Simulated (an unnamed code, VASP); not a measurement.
# BiTeI in two plane-wave programs, part 2 of 2

Aim: how closely do two programs agree when they are given the same cell, functional and k mesh? The cell is taken from a series of runs on this material, whose earlier steps may have relaxed, scaled, displaced or heated it; both programs get it as it stands.

VASP 6.6.1 and the unnamed code.

So far. Step 2 (VASP: single point, HSE06): The run ends at a pressure of 0.18 GPa, with forces up to 0.11 eV/Å.

### Step 3. The unnamed code: single point, HSE06

Level of this step: the unnamed code beside VASP: Kohn-Sham DFT, plane waves, HSE06 (unnamed code).

The unnamed code runs on its default PAW (the set named soft_2) files.

The same cell, functional, mesh and smearing now go to the unnamed code, which takes its cutoff from its data sets.

Contents of input.yaml:

```yaml
crystal:
  lattice:
    - [4.3956872257, 2.887e-07, 0.0]
    - [-2.1978438628, 3.8067766602, 0.0]
    - [0.0, 0.0, 7.222718]
  atoms:
    - { symbol: Bi, position: [0.0, 0.0, 0.9228954555] }
    - { symbol: Te, position: [0.6666666667, 0.3333333333, 0.6925005393] }
    - { symbol: I, position: [0.3333333333, 0.6666666667, 0.2039040052] }
kpoints:
  mp_grid: { grid: [6, 6, 4] }
hamiltonian:
  xc: hse06
scf:
  occupations: { method: gaussian, width: 0.01 }
  n_extra_bands: 5
output:
  eigenvalues: true
  eigenstates:
    kpoints:
      - [0.0, 0.0, -0.5]
      - [0.0, -0.5, 0.0]
      - [0.0, 0.094409601, -0.433099349]
      - [0.008170349, -0.020827389, -0.500001103]
      - [0.0, -6.31e-07, -0.465514062]
      - [-0.008170349, 0.020827389, -0.499998897]
      - [0.0, 6.31e-07, -0.534485938]
```

Command:

```bash
> dft run input.yaml --threads 4 --pin off --max-ram 14336MiB --backend cpu --events-out ev --progress --plain --runs-dir out
```

Numbers of over 12 decimals in the logs are rounded to 6 here.

What it wrote:

```text
scf.n_extra_bands = 5 over 24 filled bands (N_el = 48.0): the run solves 29 bands
Engine: dft, x86_64-unknown-linux-gnu
Pseudopotentials: kind: paw
Pseudopotential: Bi, paw, valence charge 15, recommended cutoff 420 eV (normal), Bi.paw
Pseudopotential: Te, paw, valence charge 16, recommended cutoff 420 eV (normal), Te.paw
Pseudopotential: I, paw, valence charge 17, recommended cutoff 420 eV (normal), I.paw
Functional definition: HSE06
  parameter a = 0.25
  parameter omega = 0.11/bohr
  exchange = pbe_x - a*pbe_x_sr(omega) + a*exact_x_sr(omega)
  correlation = pbe_c
Crystal: 3 atoms, lattice volume = 120.861 Å³
Basis set: ecut = 420 eV, 2347 PW (Γ)
Bands: 29, of which v1, the nominal top of the filled ones, is band 24 counted from 1 (23 counted from 0)
Symmetry: 6 space group operations
Space group: P3m1 (ITA 156), of the structure as read, at distance tolerance 4.9e-5 Å
k-points: 24 of 144 (time reversal used)
Non-local potential: Bi, projectors of the file, l = 0: 2, l = 1: 2, l = 2: 2, l = 3: 2
Non-local potential: Te, projectors of the file, l = 0: 2, l = 1: 2, l = 2: 2, l = 3: 2
Non-local potential: I, projectors of the file, l = 0: 2, l = 1: 2, l = 2: 2, l = 3: 2
PAW form: soft (Blöchl's): semilocal exchange-correlation on the pseudo side does not see the compensation charge
PAW frozen core: Bi, regenerated for the run's functional, and the local potential with it (the file was generated under x = pbe(κ = 0.804, μ = 0.219515), c = pbe(β = 0.066725))
PAW frozen core: Te, regenerated for the run's functional, and the local potential with it (the file was generated under x = pbe(κ = 0.804, μ = 0.219515), c = pbe(β = 0.066725))
PAW frozen core: I, regenerated for the run's functional, and the local potential with it (the file was generated under x = pbe(κ = 0.804, μ = 0.219515), c = pbe(β = 0.066725))
PAW one-centre angular grid: Bi, 590 points (default); XC on 64 Gauss nodes
PAW one-centre angular grid: Te, 590 points (default); XC on 64 Gauss nodes
PAW one-centre angular grid: I, 590 points (default); XC on 96 Gauss nodes
Initial density: superposition of atomic densities (neutral atoms: chi_scale 0, normalization atom), corrected by the library's trained network
Initial wavefunctions: pseudopotential atomic-orbital guess
Functional: x = pbe(κ = 0.804, μ = 0.219515), c = pbe(β = 0.066725), warm-up for x = pbe(κ = 0.804, μ = 0.219515) + 0.25 (exact − pbe) at short range (hse, ω = 0.207870 Å⁻¹), c = pbe(β = 0.066725); HSE06 as pw.x's `hse` composes it (authors' and Libxc's form: `xc: wpbeh`)
SCF iter   1: F=—  HF=-26890.520392 eV  |F-HF|=—  |Δ(HF+E_count)|=         —  Δρ=1.11e-3  dr2=1.91e-3  ethr=1.77e-3  ⟨swp⟩=10.5  Hψ=2879  notcnv=0
preconditioner: auto → none  [insulator: Δε(μ)=1.295 eV  Ē_g=8.959 eV  σ=0.010 eV  W_gap=1.00  n_scr=22 (ndim 8)  ℏωp=14.3 eV  f_vac=0.108  D(μ)=0.00/eV (n_scr^D=0)]
SCF iter   2: F=—  HF=-26890.522713 eV  |F-HF|=—  |Δ(HF+E_count)|=   2.32e-3  Δρ=6.80e-4  dr2=2.08e-3  ethr=3.98e-6  ⟨swp⟩=5.5  Hψ=2509  notcnv=0  defer=38
SCF iter   3: F=—  HF=-26890.522528 eV  |F-HF|=—  |Δ(HF+E_count)|=   1.85e-4  Δρ=3.94e-4  dr2=3.31e-4  ethr=3.98e-6  ⟨swp⟩=5.1  Hψ=1736  notcnv=0  defer=23
iter 4 solved again at ethr=4.32e-8 eV; its pass at ethr=6.89e-7 eV (dr2=2.07e-5 eV) is discarded
SCF iter   4: F=-26890.522653 eV  HF=-26890.522623 eV  |F-HF|=2.95e-5  |Δ(HF+E_count)|=   9.49e-5  Δρ=1.60e-4  dr2=2.27e-5  ethr=4.32e-8  ⟨swp⟩=3.2  Hψ=3006  notcnv=0  defer=7
SCF 1 stopped early in 4 iterations: F = -26890.522653 eV  dr2 = 2.27e-5
  greatest PAW one-centre occupation: 0.999 electrons in one spin orbital (limit 2), on the I atom at site 2 (counted from 0), in its partial waves of l = 2
Initial density: handed on by an earlier stage of this run
Initial wavefunctions: those handed on with the density
Functional: x = pbe(κ = 0.804, μ = 0.219515) + 0.25 (exact − pbe) at short range (hse, ω = 0.207870 Å⁻¹), c = pbe(β = 0.066725); HSE06 as pw.x's `hse` composes it (authors' and Libxc's form: `xc: wpbeh`)
Exchange kernel: α = 0.2500, screened, ω = 0.2079 Å⁻¹, Wigner–Seitz truncation, v(0) = 1046.8966 eV·Å³, q-mesh 6×6×4, nearest image of the exchange supercell L = 26.37 Å, pair-density grid 20×20×32, without the augmentation charges, whose exchange is taken in its separable form by FFT convolution over the k-point mesh (sized by the pseudopotential files, 27×27×50 at the most), smooth part of the exact exchange by density-matrix convolution
Frozen-core exchange: fock
SCF iter   1: F=—  HF=-26903.349035 eV  |F-HF|=—  |Δ(HF+E_count)|=         —  Δρ=3.74e-3  dr2=2.88e-2  ethr=4.73e-7  ⟨swp⟩=11.4  Hψ=3539  notcnv=0
preconditioner: auto → none  [insulator: Δε(μ)=1.824 eV  Ē_g=10.099 eV  σ=0.010 eV  W_gap=1.00  n_scr=22 (ndim 8)  ℏωp=14.3 eV  f_vac=0.109  D(μ)=0.00/eV (n_scr^D=0)]
SCF iter   2: F=—  HF=-26903.344295 eV  |F-HF|=—  |Δ(HF+E_count)|=   4.74e-3  Δρ=1.80e-3  dr2=1.36e-2  ethr=4.73e-7  ⟨swp⟩=5.7  Hψ=2966  notcnv=0  defer=12
SCF iter   3: F=—  HF=-26903.341793 eV  |F-HF|=—  |Δ(HF+E_count)|=   2.50e-3  Δρ=9.79e-4  dr2=2.17e-3  ethr=4.73e-7  ⟨swp⟩=5.1  Hψ=2718  notcnv=0
SCF iter   4: F=—  HF=-26903.349434 eV  |F-HF|=—  |Δ(HF+E_count)|=   7.64e-3  Δρ=7.90e-4  dr2=9.09e-4  ethr=4.73e-7  ⟨swp⟩=4.4  Hψ=2462  notcnv=0  defer=2
SCF iter   5: F=—  HF=-26903.349223 eV  |F-HF|=—  |Δ(HF+E_count)|=   2.10e-4  Δρ=2.03e-4  dr2=7.20e-5  ethr=4.73e-7  ⟨swp⟩=4.0  Hψ=1871  notcnv=0  defer=3
SCF iter   6: F=—  HF=-26903.349346 eV  |F-HF|=—  |Δ(HF+E_count)|=   1.22e-4  Δρ=1.34e-4  dr2=2.32e-5  ethr=1.22e-7  ⟨swp⟩=4.3  Hψ=1663  notcnv=0  defer=3
SCF iter   7: F=-26903.349341 eV  HF=-26903.349343 eV  |F-HF|=1.98e-6  |Δ(HF+E_count)|=   3.11e-6  Δρ=4.63e-5  dr2=4.23e-6  ethr=4.62e-8  ⟨swp⟩=2.8  Hψ=1304  notcnv=0  defer=1
SCF 2 stopped early in 7 iterations: F = -26903.349341 eV  dr2 = 4.23e-6
hybrid outer 1: dexx = +8.577e-3 eV, tail = 7.14e-5 eV
Exchange kernel: α = 0.2500, screened, ω = 0.2079 Å⁻¹, Wigner–Seitz truncation, v(0) = 1046.8966 eV·Å³, q-mesh 6×6×4, nearest image of the exchange supercell L = 26.37 Å, pair-density grid 20×20×32, without the augmentation charges, whose exchange is taken in its separable form by FFT convolution over the k-point mesh (sized by the pseudopotential files, 27×27×50 at the most), smooth part of the exact exchange by density-matrix convolution
Frozen-core exchange: fock
SCF iter   1: F=—  HF=-26903.349142 eV  |F-HF|=—  |Δ(HF+E_count)|=         —  Δρ=3.06e-5  dr2=2.39e-6  ethr=7.44e-7  ⟨swp⟩=4.6  Hψ=1466  notcnv=0
preconditioner: auto → none  [insulator: Δε(μ)=1.820 eV  Ē_g=10.086 eV  σ=0.010 eV  W_gap=1.00  n_scr=22 (ndim 8)  ℏωp=14.3 eV  f_vac=0.111  D(μ)=0.00/eV (n_scr^D=0)]
iter 2 solved again at ethr=4.63e-10 eV; its pass at ethr=4.78e-9 eV (dr2=2.22e-7 eV) is discarded
SCF iter   2: F=—  HF=-26903.349142 eV  |F-HF|=—  |Δ(HF+E_count)|=   1.75e-7  Δρ=1.37e-5  dr2=3.25e-7  ethr=4.63e-10  ⟨swp⟩=3.2  Hψ=3275  notcnv=0  defer=7
SCF iter   3: F=—  HF=-26903.349142 eV  |F-HF|=—  |Δ(HF+E_count)|=   5.08e-8  Δρ=3.62e-6  dr2=1.00e-7  ethr=4.63e-10  ⟨swp⟩=3.0  Hψ=1480  notcnv=0  defer=1
SCF iter   4: F=-26903.349143 eV  HF=-26903.349143 eV  |F-HF|=1.20e-8  |Δ(HF+E_count)|=   4.36e-7  Δρ=3.81e-6  dr2=2.08e-8  ethr=1.19e-11  ⟨swp⟩=5.5  Hψ=2834  notcnv=0  defer=9
SCF 3 converged in 4 iterations: F = -26903.349143 eV  dr2 = 2.08e-8
hybrid outer 2: dexx = +5.010e-7 eV, tail = 5.51e-8 eV, Δε = 3.64e-3 eV (about 1.93e-4 eV left of the loop's levels)
NSCF: frozen V_eff on 7 k-points
hybrid SCF converged: 2 outer / 11 inner (+4 warm-up), last move |dexx| = 5.01e-7 eV, tail = 5.51e-8 eV
Stability not checked: this state was not tested for a lower state beside it, because the functional holds exact exchange (a hybrid, or Hartree-Fock), whose exchange loop this test does not read (fock_operator; see scf.lower_state_search)
Free energy (F): -26903.349143 eV
Frozen-core exchange: fock
Harris-Foulkes:  -26903.349143 eV  (|F-HF|=1.20e-8)
Internal energy: -26903.349143 eV  (E = F + TS)
E sigma→0 (E₀):  -26903.349143 eV
Fermi energy:    6.639005 eV
--- Per-component energies (eV) ---
  E_band       = -915.172948
  E_kinetic    = 667.836327
  E_local      = -5413.749830  (includes V_loc(G=0)·N_el)
  E_nonlocal   = 160.118860
  E_hartree    = 2613.819226
  E_xc         = -325.009548
  E_vxc        = -301.905146  (∫ρ·V_xc dr)
  E_exx        = -130.084359  (= α·E_x^exact, valence–valence)
  E_paw        = -20103.068399  (= ΣΔE_a)
  E_vpaw       = -994.939185  (= ΣTr[D̂ρ^β])
  E_aug_tail   = -0.000634  (compensation charges beyond the density's cutoff)
  E_ewald      = -4372.824007
  E_core_change = -0.386779  (= ΣΔE_core)
  E_smearing   = -0.000000  (= −TS)
  E_closure    = -0.000000  (closes the sum)
  Σ components = -26903.349143   (vs F -26903.349143, Δ=0.00e0)
--- Band table (eV; the first three rows and the last of 24) ---
  k-point 0: bands = [... 20 lower, 4.2766, 4.9558, 4.9558, 5.1057, 7.8205, 8.4875, 8.4875, 12.4142, ... 1 higher]
  k-point 1: bands = [... 20 lower, 4.2508, 5.0085, 5.0085, 5.4265, 7.6865, 8.4065, 8.4065, 12.6951, ... 1 higher]
  k-point 2: bands = [... 20 lower, 4.2278, 5.0593, 5.0593, 5.6755, 7.5488, 8.3267, 8.3267, 12.5030, ... 1 higher]
  k-point 23: bands = [... 20 lower, 2.0587, 4.5791, 4.8194, 5.3281, 8.7841, 9.2763, 9.7300, 13.2867, ... 1 higher]
```

Run time: 80 s. Hardware: 4 threads of Intel Xeon Platinum 8488C (Sapphire Rapids), shared host; peak memory 4.8 GiB.

In the SCF lines HF is the Harris–Foulkes energy and dr2 the Hartree energy of the density residual, in eV; the loop may stop once dr2 is under the threshold and the program's other checks hold. Hψ counts applications of the Hamiltonian.

### Step 4. Comparison

Known differences besides the potentials themselves: exact exchange at q = 0 is treated differently, which shows on coarse meshes; VASP keeps PBE cores, the unnamed code makes them for the functional; the data sets hold 48 valence electrons in the unnamed code (on its default PAW (the set named soft_2) files) and 28 in VASP; the cutoff is 420 eV in the unnamed code and 400 eV in VASP; VASP takes a coarser grid for exact exchange (PRECFOCK = Fast). Total energies have different zeros and are not compared.

Compared:

| quantity | unnamed code | VASP | difference |
| --- | --- | --- | --- |
| gap on the k mesh (eV) | 1.820 | 1.794 | +0.026 |

A gap on the mesh is an upper bound, since the band edges may lie between its points; neither run holds spin-orbit coupling, which can move the band edges of a compound of Bi.

### Step 5. Summary of results

| Quantity | Value |
| --- | --- |
| difference in gap on the k mesh (single point, HSE06) | 0.026 eV |

**Reading.** The difference in gap on the k mesh is 0.026 eV (single point, HSE06), within the 0.08 eV picked in this series as the mark of a large difference. The data sets hold unlike numbers of valence electrons (48 in the unnamed code and 28 in VASP), so part of the differences may come from the potentials. Such differences can come from data sets, numerical settings and the points named under the comparisons, not from the functional's error against experiment.

[Lines on the potential files, build, host, timing and source positions are cut from VASP's logs without a mark.]

[Logs are printed without paths, hosts, clocks, repeated set-up lines and the standing remarks that a program may print on its own settings, such as how far it seeks lower states.]

[Hosts, paths, dates, database ids (printed as entryN), source tags and the programs' standing remarks are cut or masked in the printed files.]

[VASP runs that did not converge can be left out without a line of their own.]
